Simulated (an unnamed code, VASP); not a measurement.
# Cross-check of ZnCu2SnSe4 between VASP and the unnamed code, part 2 of 2

One calculation is typed for both programs; each brings its own data sets. How far apart do they land? The cell is taken from a series of runs on this material, whose earlier steps may have relaxed, scaled, displaced or heated it; both programs get it as it stands.

VASP 6.6.1 and the unnamed code.

So far: The structure; the unnamed code: relaxation of cell and atoms, BLYP with D3(BJ).

## (3) VASP: relaxation of cell and atoms, BLYP with D3(BJ)

Level of this step: BLYP with D3(BJ), no spin polarisation; plane waves and PAW (Zn, Cu, Sn_d, Se) (VASP).

The same cell, functional (in two slightly different forms), mesh and smearing now go to VASP, with its own data sets.

Lines of VASP's logs that name or quote its potential files are left out.

Contents of INCAR:

```
SYSTEM = ZnCu2SnSe4
PREC = Accurate
ENCUT = 600
EDIFF = 1E-07
NELM = 120
ISMEAR = 0
SIGMA = 0.1
LREAL = .FALSE.
ALGO = Normal
GGA = B5
ALDAX = 1
AGGAX = 1
AGGAC = 1
ALDAC = 0
IVDW = 12
VDW_S6 = 1
VDW_S8 = 2.6996
VDW_A1 = 0.4298
VDW_A2 = 4.2359
NBANDS = 44
LASPH = .TRUE.
LORBIT = 11
LWAVE = .FALSE.
LCHARG = .FALSE.
ISIF = 3
IBRION = 2
NSW = 80
EDIFFG = -0.005
GGA_COMPAT = .FALSE.
NELMIN = 4
KPAR = 2
```

Contents of POSCAR:

```
ZnCu2SnSe4
1.0
   -2.8441000000      2.8441000000      5.6689000000
    2.8441000000     -2.8441000000      5.6689000000
    2.8441000000      2.8441000000     -5.6689000000
Zn Cu Sn Se
1 2 1 4
Direct
    0.0000000000      0.0000000000      0.0000000000
    0.7500000000      0.2500000000      0.5000000000
    0.2500000000      0.7500000000      0.5000000000
    0.5000000000      0.5000000000      0.0000000000
    0.6300999473      0.6300999473      0.5173998805
    0.3699000527      0.8872999332      0.0000000000
    0.1127000668      0.1127000668      0.4826001195
    0.8872999332      0.3699000527      0.0000000000
```

Contents of KPOINTS:

```
Automatic mesh
0
Gamma
8 8 8
0 0 0
```

Potentials, in the order of the species: Zn, Cu, Sn_d and Se (PBE family, release 64).

On the command line:

```sh
$ mpirun -np 2 vasp_std
```

Numbers of over 12 decimals in the logs are rounded to 6 here.

The log of the run:

```text
[banner, memory and clock lines left out]
running    2 mpi-ranks, on    1 nodes
 distrk:  each k-point on    1 cores,    2 groups
 distr:  one band on    1 cores,    1 groups

 POSCAR found type information on POSCAR ZnCuSnSe
 POSCAR found :  4 types and       8 ions
|                                                                             |
|               ----> ADVICE to this user running VASP <----                  |
|                                                                             |
|     You enforced a specific xc type in the INCAR file but a different       |
|     [... a line on the potential file left out ...]
|     I HOPE YOU KNOW WHAT YOU ARE DOING!                                     |
|                                                                             |

 LDA part: xc-table for (Slater(with rela. corr.)+VWN5), standard interpolation
 POSCAR, INCAR and KPOINTS ok, starting setup
 FFT: planning ... GRIDC
 FFT: planning ... GRID_SOFT
 FFT: planning ... GRID
 WAVECAR not read
 entering main loop
       N       E                     dE             d eps       ncg     rms          rms(c)
DAV:   1     0.744614594120E+03    0.74461E+03   -0.34672E+04  5196   0.220E+03
DAV:   2     0.103065683360E+03   -0.64155E+03   -0.62414E+03  5192   0.534E+02
DAV:   3    -0.173475093249E+02   -0.12041E+03   -0.11752E+03  6348   0.220E+02
DAV:   4    -0.262151065295E+02   -0.88676E+01   -0.87639E+01  6728   0.582E+01
DAV:   5    -0.265920807427E+02   -0.37697E+00   -0.37619E+00  7484   0.130E+01    0.114E+01
DAV:   6    -0.259294240275E+02    0.66266E+00   -0.24442E+01  7924   0.806E+01    0.832E+00
DAV:   7    -0.246822973735E+02    0.12471E+01   -0.66439E+00  7116   0.613E+01    0.453E+00
DAV:   8    -0.247993821197E+02   -0.11708E+00   -0.21342E+00  8156   0.146E+01    0.252E+00
DAV:   9    -0.247368629275E+02    0.62519E-01   -0.64224E-01  7312   0.146E+01    0.565E-01
DAV:  10    -0.247349047056E+02    0.19582E-02   -0.53111E-02  7680   0.418E+00    0.148E-01
DAV:  11    -0.247354337703E+02   -0.52906E-03   -0.55529E-03  7736   0.647E-01    0.944E-02
DAV:  12    -0.247354685689E+02   -0.34799E-04   -0.94466E-04  8104   0.550E-01    0.335E-02
DAV:  13    -0.247354557801E+02    0.12789E-04   -0.16932E-04  8208   0.245E-01    0.265E-02
DAV:  14    -0.247354599599E+02   -0.41799E-05   -0.40583E-05  7056   0.437E-02    0.527E-03
DAV:  15    -0.247354604260E+02   -0.46608E-06   -0.25791E-06  7752   0.118E-02    0.323E-03
DAV:  16    -0.247354604357E+02   -0.97243E-08   -0.96095E-07  6500   0.188E-02
   1 F= -.31078787E+02 E0= -.31078518E+02  d E =-.310788E+02
[...]
2 F= -.31177605E+02 E0= -.31177056E+02  d E =-.988179E-01
[...]
3 F= -.31184740E+02 E0= -.31184078E+02  d E =-.105952E+00
[...]
4 F= -.31207052E+02 E0= -.31206392E+02  d E =-.223122E-01
[...]
5 F= -.31207058E+02 E0= -.31206398E+02  d E =-.223183E-01
[...]
6 F= -.31207131E+02 E0= -.31206465E+02  d E =-.734909E-04
[...]
7 F= -.31207185E+02 E0= -.31206505E+02  d E =-.127480E-03
 curvature:  -1.56 expect dE=-0.199E-04 dE for cont linesearch -0.565E-07
 trial: gam= 0.17086 g(F)=  0.760E-05 g(S)=  0.519E-05 ort =-0.175E-05 (trialstep = 0.147E+01)
 search vector abs. value=  0.147E-04
 bond charge predicted
       N       E                     dE             d eps       ncg     rms          rms(c)
DAV:   1    -0.249240361732E+02   -0.12232E-02   -0.23755E-03  6900   0.395E-01    0.580E-02
DAV:   2    -0.249240081668E+02    0.28006E-04   -0.31890E-04  6856   0.330E-01    0.340E-02
DAV:   3    -0.249239918012E+02    0.16366E-04   -0.10180E-04  6696   0.220E-01    0.227E-02
DAV:   4    -0.249239832579E+02    0.85434E-05   -0.18229E-05  8276   0.710E-02    0.468E-03
DAV:   5    -0.249239830019E+02    0.25600E-06   -0.25301E-06  7116   0.170E-02    0.184E-03
DAV:   6    -0.249239829196E+02    0.82231E-07   -0.37681E-07  4580   0.611E-03
   8 F= -.31207201E+02 E0= -.31206520E+02  d E =-.154590E-04
 trial-energy change:   -0.000015  1 .order   -0.000014   -0.000018   -0.000010
 step:   2.3271(harm=  3.3938)  dis= 0.00030  next Energy=   -31.207204 (dE=-0.187E-04)
 reached required accuracy - stopping structural energy minimisation
```

From OUTCAR (step 3):

```text
ion  position               nearest neighbor table
   1  0.000  0.000  0.000-   5 2.43   6 2.43   7 2.43   8 2.43
   2  0.750  0.250  0.500-   5 2.44   8 2.44   6 2.44   7 2.44
   3  0.250  0.750  0.500-   5 2.44   6 2.44   8 2.44   7 2.44
   4  0.500  0.500  0.000-   5 2.54   6 2.54   8 2.54   7 2.54
   5  0.630  0.630  0.517-   1 2.43   2 2.44   3 2.44   4 2.54
   6  0.370  0.887  0.000-   1 2.43   2 2.44   3 2.44   4 2.54
   7  0.113  0.113  0.483-   1 2.43   2 2.44   3 2.44   4 2.54
   8  0.887  0.370  0.000-   1 2.43   3 2.44   2 2.44   4 2.54

  LATTYP: Found a body centered tetragonal cell.
 ALAT       =     5.6882000000
 C/A-ratio  =     1.9932140220

 Subroutine GETGRP returns: Found  8 space group operations
 (whereof  8 operations were pure point group operations)

The static configuration has the point symmetry D_2d.

 Found     59 irreducible k-points:

   k-points           NKPTS =     59   k-points in BZ     NKDIM =     59   number of bands    NBANDS=     44

   dimension x,y,z NGX =    56 NGY =   56 NGZ =   56
   dimension x,y,z NGXF=   112 NGYF=  112 NGZF=  112

   ENCUT  =  600.0 eV  44.10 Ry    6.64 a.u.  13.88 13.88 13.88*2*pi/ulx,y,z

   NELECT =      72.0000    total number of electrons

 k-points in reciprocal lattice and weights: Automatic mesh
   0.00000000  0.00000000  0.00000000       0.002
   0.12500000  0.00000000 -0.00000000       0.016
   0.25000000  0.00000000 -0.00000000       0.016
   0.37500000  0.00000000 -0.00000000       0.016
   0.50000000  0.00000000 -0.00000000       0.008
   0.12500000  0.12500000 -0.00000000       0.016
   0.25000000  0.12500000 -0.00000000       0.031
   0.37500000  0.12500000 -0.00000000       0.031
   0.50000000  0.12500000 -0.00000000       0.031
[...]
-0.37500000 -0.37500000  0.37500000       0.004
   0.50000000  0.50000000  0.50000000       0.002

 Edisp (eV)   -6.28437

 average (electrostatic) potential at core
       1 -35.3711       2 -66.2988       3 -66.2988       4-103.7399       5 -54.4518
       6 -54.4518       7 -54.4518       8 -54.4518

 E-fermi :   4.3912

 k-point     1 :       0.0000    0.0000    0.0000
  band No.  band energies     occupation
    ...
     33       2.6212      2.00000
     34       3.9990      2.00000
     35       4.3044      1.78055
     36       4.3806      1.11919
     37       4.3806      1.11919
     38       6.1358      0.00000
     39       7.0447      0.00000
     40       7.7127      0.00000
     41       7.7127      0.00000
     42       8.0922      0.00000
    ...

 k-point     2 :       0.1250    0.0000   -0.0000
  band No.  band energies     occupation
    ...
     32       2.6358      2.00000
     33       2.7223      2.00000
     34       3.6061      2.00000
     35       4.2340      1.97375
     36       4.2502      1.95383
     37       4.7594      0.00000
     38       6.3532      0.00000
     39       7.1032      0.00000
     40       7.6145      0.00000
     41       7.6729      0.00000
    ...

 k-point     3 :       0.2500    0.0000   -0.0000
  band No.  band energies     occupation
    ...
     32       2.8070      2.00000
     33       2.9683      2.00000
     34       3.1950      2.00000
     35       3.8501      2.00000
     36       4.0678      2.00000
     37       5.2075      0.00000
     38       6.8386      0.00000
     39       7.0284      0.00000
     40       7.4292      0.00000
     41       7.8347      0.00000
    ...

 Edisp (eV)   -6.28322

  Total       0.00160     0.00160    -0.02050     0.00000     0.00000     0.00000
  in kB       0.01385     0.01385    -0.17757     0.00000     0.00000     0.00000
  external pressure =       -0.05 kB  Pullay stress =        0.00 kB

  energy-cutoff  :      600.00
  volume of cell :      185.00
      direct lattice vectors                 reciprocal lattice vectors
    -2.846157789  2.846157789  5.709547177     0.000000000  0.175675432  0.087572619
     2.846157789 -2.846157789  5.709547177     0.175675432  0.000000000  0.087572619
     2.846157789  2.846157789 -5.709547177     0.175675432  0.175675432  0.000000000

 POSITION                                       TOTAL-FORCE (eV/Angst)
 -----------------------------------------------------------------------------------
     -0.00000      0.00000      0.00000        -0.000000      0.000000      0.000000
     -0.00000      2.84616      2.85477        -0.000000      0.000000      0.000000
      2.84616     -0.00000      2.85477         0.000000      0.000000      0.000000
      0.00000      0.00000      5.70955         0.000000      0.000000      0.000000
      1.48375      1.48375      4.16757        -0.002672     -0.002672     -0.001418
      1.48375     -1.48375      7.25152        -0.002672      0.002672      0.001418
      1.36241      1.36241     -1.54197         0.002672      0.002672     -0.001418
     -1.48375      1.48375      7.25152         0.002672     -0.002672      0.001418
 -----------------------------------------------------------------------------------
    total drift:                                0.000002      0.000002      0.000002

  FREE ENERGIE OF THE ION-ELECTRON SYSTEM (eV)
  ---------------------------------------------------
  free  energy   TOTEN  =       -31.2072008175 eV

  energy  without entropy=      -31.2058386295  energy(sigma->0) =      -31.20651972

 reached required accuracy - stopping structural energy minimisation

 total charge
# of ion       s       p       d       tot
------------------------------------------
    1        0.559   0.435   9.792  10.787
    2        0.383   0.352   9.283  10.019
    3        0.383   0.352   9.283  10.019
    4        1.164   1.028  10.050  12.241
    5        1.464   2.382   0.046   3.892
    6        1.464   2.382   0.046   3.892
    7        1.464   2.382   0.046   3.892
    8        1.464   2.382   0.046   3.892
--------------------------------------------------
tot          8.346  11.695  38.592  58.633

[... 3 further parts left out ...]
```

CONTCAR:

```
ZnCu2SnSe4
   1.00000000000000
    -2.8461577888967406    2.8461577888967406    5.7095471768730199
     2.8461577888967406   -2.8461577888967406    5.7095471768730199
     2.8461577888967406    2.8461577888967406   -5.7095471768730199
  Zn              Cu              Sn              Se
     1     2     1     4
Direct
     0.0000000000000000    0.0000000000000000    0.0000000000000000
     0.7500000000000000    0.2500000000000000    0.5000000000000000
     0.2500000000000000    0.7500000000000000    0.5000000000000000
     0.5000000000000000    0.5000000000000000    0.0000000000000000
     0.6256229736956724    0.6256229736956724    0.5213152333863854
     0.3743770263043275    0.8956922596907130    0.0000000000000000
     0.1043077403092871    0.1043077403092871    0.4786847666136146
     0.8956922596907129    0.3743770263043275    0.0000000000000000
```

This run has no spin polarisation, so a moment on Cu, if there is one, isn't seen. The PAW data sets were made with PBE, which is usual practice but a small mismatch for other functionals. The run keeps the 8 symmetry operations of its start, so it cannot find a distortion of lower symmetry.

## (4) Differences

Known differences besides the potentials themselves: the data sets hold 128 valence electrons in the unnamed code (on its default PAW (the set named soft_2) files) and 72 in VASP; the cutoff is 420 eV in the unnamed code and 600 eV in VASP; the unnamed code makes its cores anew for this functional, VASP keeps those of its PBE data sets; VASP's log shows a relativistic correction to its local exchange, the unnamed code's none; the unnamed code adds a Pulay correction to the stress that steers its cell, VASP none. Total energies have different zeros and are not compared.

The two programs side by side:

| quantity | unnamed code | VASP | difference |
| --- | --- | --- | --- |
| volume (Å³) | 184.17 | 185.00 | -0.45 % |
| edge a after relaxation, in the typed setting (Å) | 6.975 | 6.986 | -0.15 % |

## (5) VASP: relaxation of cell and atoms, PBE with D3(BJ)

The relaxed volume is the usual yardstick between codes: in a stiff, nearly cubic crystal its relative difference is about their pressure difference at one cell divided by the bulk modulus.

INCAR, as its differences from that of step 3:

```diff
@@ -9,12 +9,4 @@
 ALGO = Normal
-GGA = B5
-ALDAX = 1
-AGGAX = 1
-AGGAC = 1
-ALDAC = 0
+GGA = PE
 IVDW = 12
-VDW_S6 = 1
-VDW_S8 = 2.6996
-VDW_A1 = 0.4298
-VDW_A2 = 4.2359
 NBANDS = 44
```

POSCAR is that of step 3.

KPOINTS is that of step 3.

On the command line:

```sh
$ mpirun -np 2 vasp_std
```

The log of the run:

```text
[banner, memory and clock lines left out]
running    2 mpi-ranks, on    1 nodes
[...]
LDA part: xc-table for (Slater+PW92), standard interpolation
 POSCAR, INCAR and KPOINTS ok, starting setup
[...]
entering main loop
       N       E                     dE             d eps       ncg     rms          rms(c)
DAV:   1     0.732334935247E+03    0.73233E+03   -0.34605E+04  5196   0.220E+03
DAV:   2     0.958857756779E+02   -0.63645E+03   -0.61919E+03  5192   0.533E+02
DAV:   3    -0.221073443563E+02   -0.11799E+03   -0.11506E+03  6384   0.217E+02
DAV:   4    -0.307037723190E+02   -0.85964E+01   -0.84928E+01  6760   0.572E+01
[...]
DAV:  16    -0.293637386393E+02   -0.31096E-06   -0.21626E-06  7620   0.259E-02    0.245E-03
DAV:  17    -0.293637384556E+02    0.18373E-06   -0.48808E-07  5104   0.123E-02    0.801E-04
DAV:  18    -0.293637384046E+02    0.51011E-07   -0.13499E-07  3688   0.238E-03
   1 F= -.32181004E+02 E0= -.32180741E+02  d E =-.321810E+02
[... from here on, the cycles between the ionic steps are left out ...]
   2 F= -.32276367E+02 E0= -.32275904E+02  d E =-.953629E-01
   3 F= -.32292156E+02 E0= -.32291534E+02  d E =-.111151E+00
   4 F= -.32307746E+02 E0= -.32307157E+02  d E =-.155907E-01
   5 F= -.32308615E+02 E0= -.32308021E+02  d E =-.164594E-01
   6 F= -.32308610E+02 E0= -.32308015E+02  d E =-.164539E-01
   7 F= -.32308728E+02 E0= -.32308131E+02  d E =-.118112E-03
   8 F= -.32308793E+02 E0= -.32308195E+02  d E =-.183744E-03
   9 F= -.32308803E+02 E0= -.32308204E+02  d E =-.193294E-03
  10 F= -.32308871E+02 E0= -.32308266E+02  d E =-.677403E-04
  11 F= -.32308890E+02 E0= -.32308275E+02  d E =-.867394E-04
[...]
reached required accuracy - stopping structural energy minimisation
```

From OUTCAR (step 5):

```text
 Edisp (eV)   -2.81019

 Edisp (eV)   -2.80908

  Total      -0.03373    -0.03373    -0.03485     0.00000    -0.00000     0.00000
  in kB      -0.29383    -0.29383    -0.30364     0.00000    -0.00000     0.00000
  external pressure =       -0.30 kB  Pullay stress =        0.00 kB

 POSITION                                       TOTAL-FORCE (eV/Angst)
 -----------------------------------------------------------------------------------
      0.00000      0.00000      0.00000         0.000000      0.000000      0.000000
      0.00000      2.84304      2.84407         0.000000      0.000000      0.000000
      2.84304      0.00000      2.84407         0.000000      0.000000      0.000000
      0.00000      0.00000      5.68813         0.000000      0.000000      0.000000
      1.47872      1.47872      4.14742        -0.002873     -0.002873      0.002297
      1.47872     -1.47872      7.22885        -0.002873      0.002873     -0.002297
      1.36431      1.36431     -1.54071         0.002873      0.002873      0.002297
     -1.47872      1.47872      7.22885         0.002873     -0.002873     -0.002297
 -----------------------------------------------------------------------------------
    total drift:                                0.000001      0.000001      0.000001

  FREE ENERGIE OF THE ION-ELECTRON SYSTEM (eV)
  ---------------------------------------------------
  free  energy   TOTEN  =       -32.3088895595 eV

  energy  without entropy=      -32.3076614358  energy(sigma->0) =      -32.30827550

[... 2 parts as in an earlier step ...]

[... 2 further parts left out ...]
[key lines of the parts left out:]
E-fermi :   4.0709
```

## (6) the unnamed code: relaxation of cell and atoms, PBE with D3(BJ)

The same cell, functional, mesh and smearing now go to the unnamed code, which takes its cutoff from its data sets.

The cell is taken from a series of runs on this material, whose earlier steps may have relaxed, scaled, displaced or heated it; both programs get it as it stands.

Contents of input.yaml:

```yaml
crystal:
  lattice:
    - [-2.8441, 2.8441, 5.6689]
    - [2.8441, -2.8441, 5.6689]
    - [2.8441, 2.8441, -5.6689]
  atoms:
    - { symbol: Zn, position: [0.0, 0.0, 0.0] }
    - { symbol: Cu, position: [0.75, 0.25, 0.5] }
    - { symbol: Cu, position: [0.25, 0.75, 0.5] }
    - { symbol: Sn, position: [0.5, 0.5, 0.0] }
    - { symbol: Se, position: [0.6301, 0.6301, 0.5174] }
    - { symbol: Se, position: [0.3699, 0.8873, 0.0] }
    - { symbol: Se, position: [0.1127, 0.1127, 0.4826] }
    - { symbol: Se, position: [0.8873, 0.3699, 0.0] }
kpoints:
  mp_grid: { grid: [8, 8, 8] }
hamiltonian:
  xc: pbe
  dispersion: d3bj
scf:
  occupations: { method: gaussian, width: 0.1 }
output:
  forces: true
  stress: true
  eigenvalues: true
relax:
  adjacent_minimum: "off"
  f_tol: 0.005
  max_steps: 60
  cell: { stress_tol: 0.03 }
```

On the command line:

```sh
$ dft run input.yaml --threads 4 --pin off --max-ram 16384MiB --backend cpu --events-out ev --progress --plain --runs-dir out
```

The log of the run:

```text
[...]
Crystal: 8 atoms, lattice volume = 183.421 Å³
Basis set: ecut = 420 eV, 3595 PW (Γ), exchange–correlation on 96×96×96 points (8 copies of the dense FFT grid, shifted against one another)
Bands: 77, of which v1, the nominal top of the filled ones, is band 64 counted from 1 (63 counted from 0)
Symmetry: 8 space group operations
[...]
k-points: 59 of 512 (time reversal used)
[...]
atoms:
    - { symbol: Zn, position: [-1.9535440851952557e-19, 0, -2.049009063362629e-19] }
    - { symbol: Cu, position: [0.75, 0.250000, 0.5] }
    - { symbol: Cu, position: [0.250000, 0.75, 0.5] }
    - { symbol: Sn, position: [0.5, 0.5, -2.3217110672637936e-19] }
    - { symbol: Se, position: [0.624766, 0.624766, 0.520514] }
    - { symbol: Se, position: [0.375234, 0.895749, 0.0] }
    - { symbol: Se, position: [0.104251, 0.104251, 0.479486] }
    - { symbol: Se, position: [0.895749, 0.375234, 0.0] }
[key lines of the parts left out:]
SCF converged after 7 iterations
Free energy (F): -44475.772692 eV
Fermi energy:    8.868863 eV
P = ⅓ Tr σ = 0.0158 GPa (0.158 kbar)
```

Elapsed: 2.5 min, on 4 threads of Arm Neoverse V1, shared host; peak memory 1.1 GiB.

## (7) Side by side

What differs besides the data sets and the points named for the pairs above, as far as they apply: the data sets hold 128 valence electrons in the unnamed code (on its default PAW (the set named soft_2) files) and 72 in VASP. Total energies have different zeros and are not compared.

Both answers:

| quantity | unnamed code | VASP | difference |
| --- | --- | --- | --- |
| volume (Å³) | 183.24 | 183.91 | -0.36 % |
| edge a after relaxation, in the typed setting (Å) | 6.960 | 6.966 | -0.08 % |

## (8) Results

```json
{
  "difference in volume (relaxation of cell and atoms, BLYP with D3(BJ))": "-0.45 %",
  "difference in volume (relaxation of cell and atoms, PBE with D3(BJ))": "-0.36 %"
}
```

**Reading.** The difference in volume is -0.45 % (relaxation of cell and atoms, BLYP with D3(BJ)), within the 1.2 % picked in this series as the mark of a large difference, as far as the stopping tolerances let one tell. The data sets hold unlike numbers of valence electrons (128 in the unnamed code and 72 in VASP), so part of the differences may come from the potentials. How closely two codes agree says nothing of how well the functional describes the real material.

[Lines on the potential files, build, host, timing and source positions are cut from VASP's logs without a mark.]

[Logs are printed without paths, hosts, clocks, repeated set-up lines and the standing remarks that a program may print on its own settings, such as how far it seeks lower states.]

[Hosts, paths, dates, database ids (printed as entryN), source tags and the programs' standing remarks are cut or masked in the printed files.]

[VASP runs that did not converge can be left out without a line of their own.]
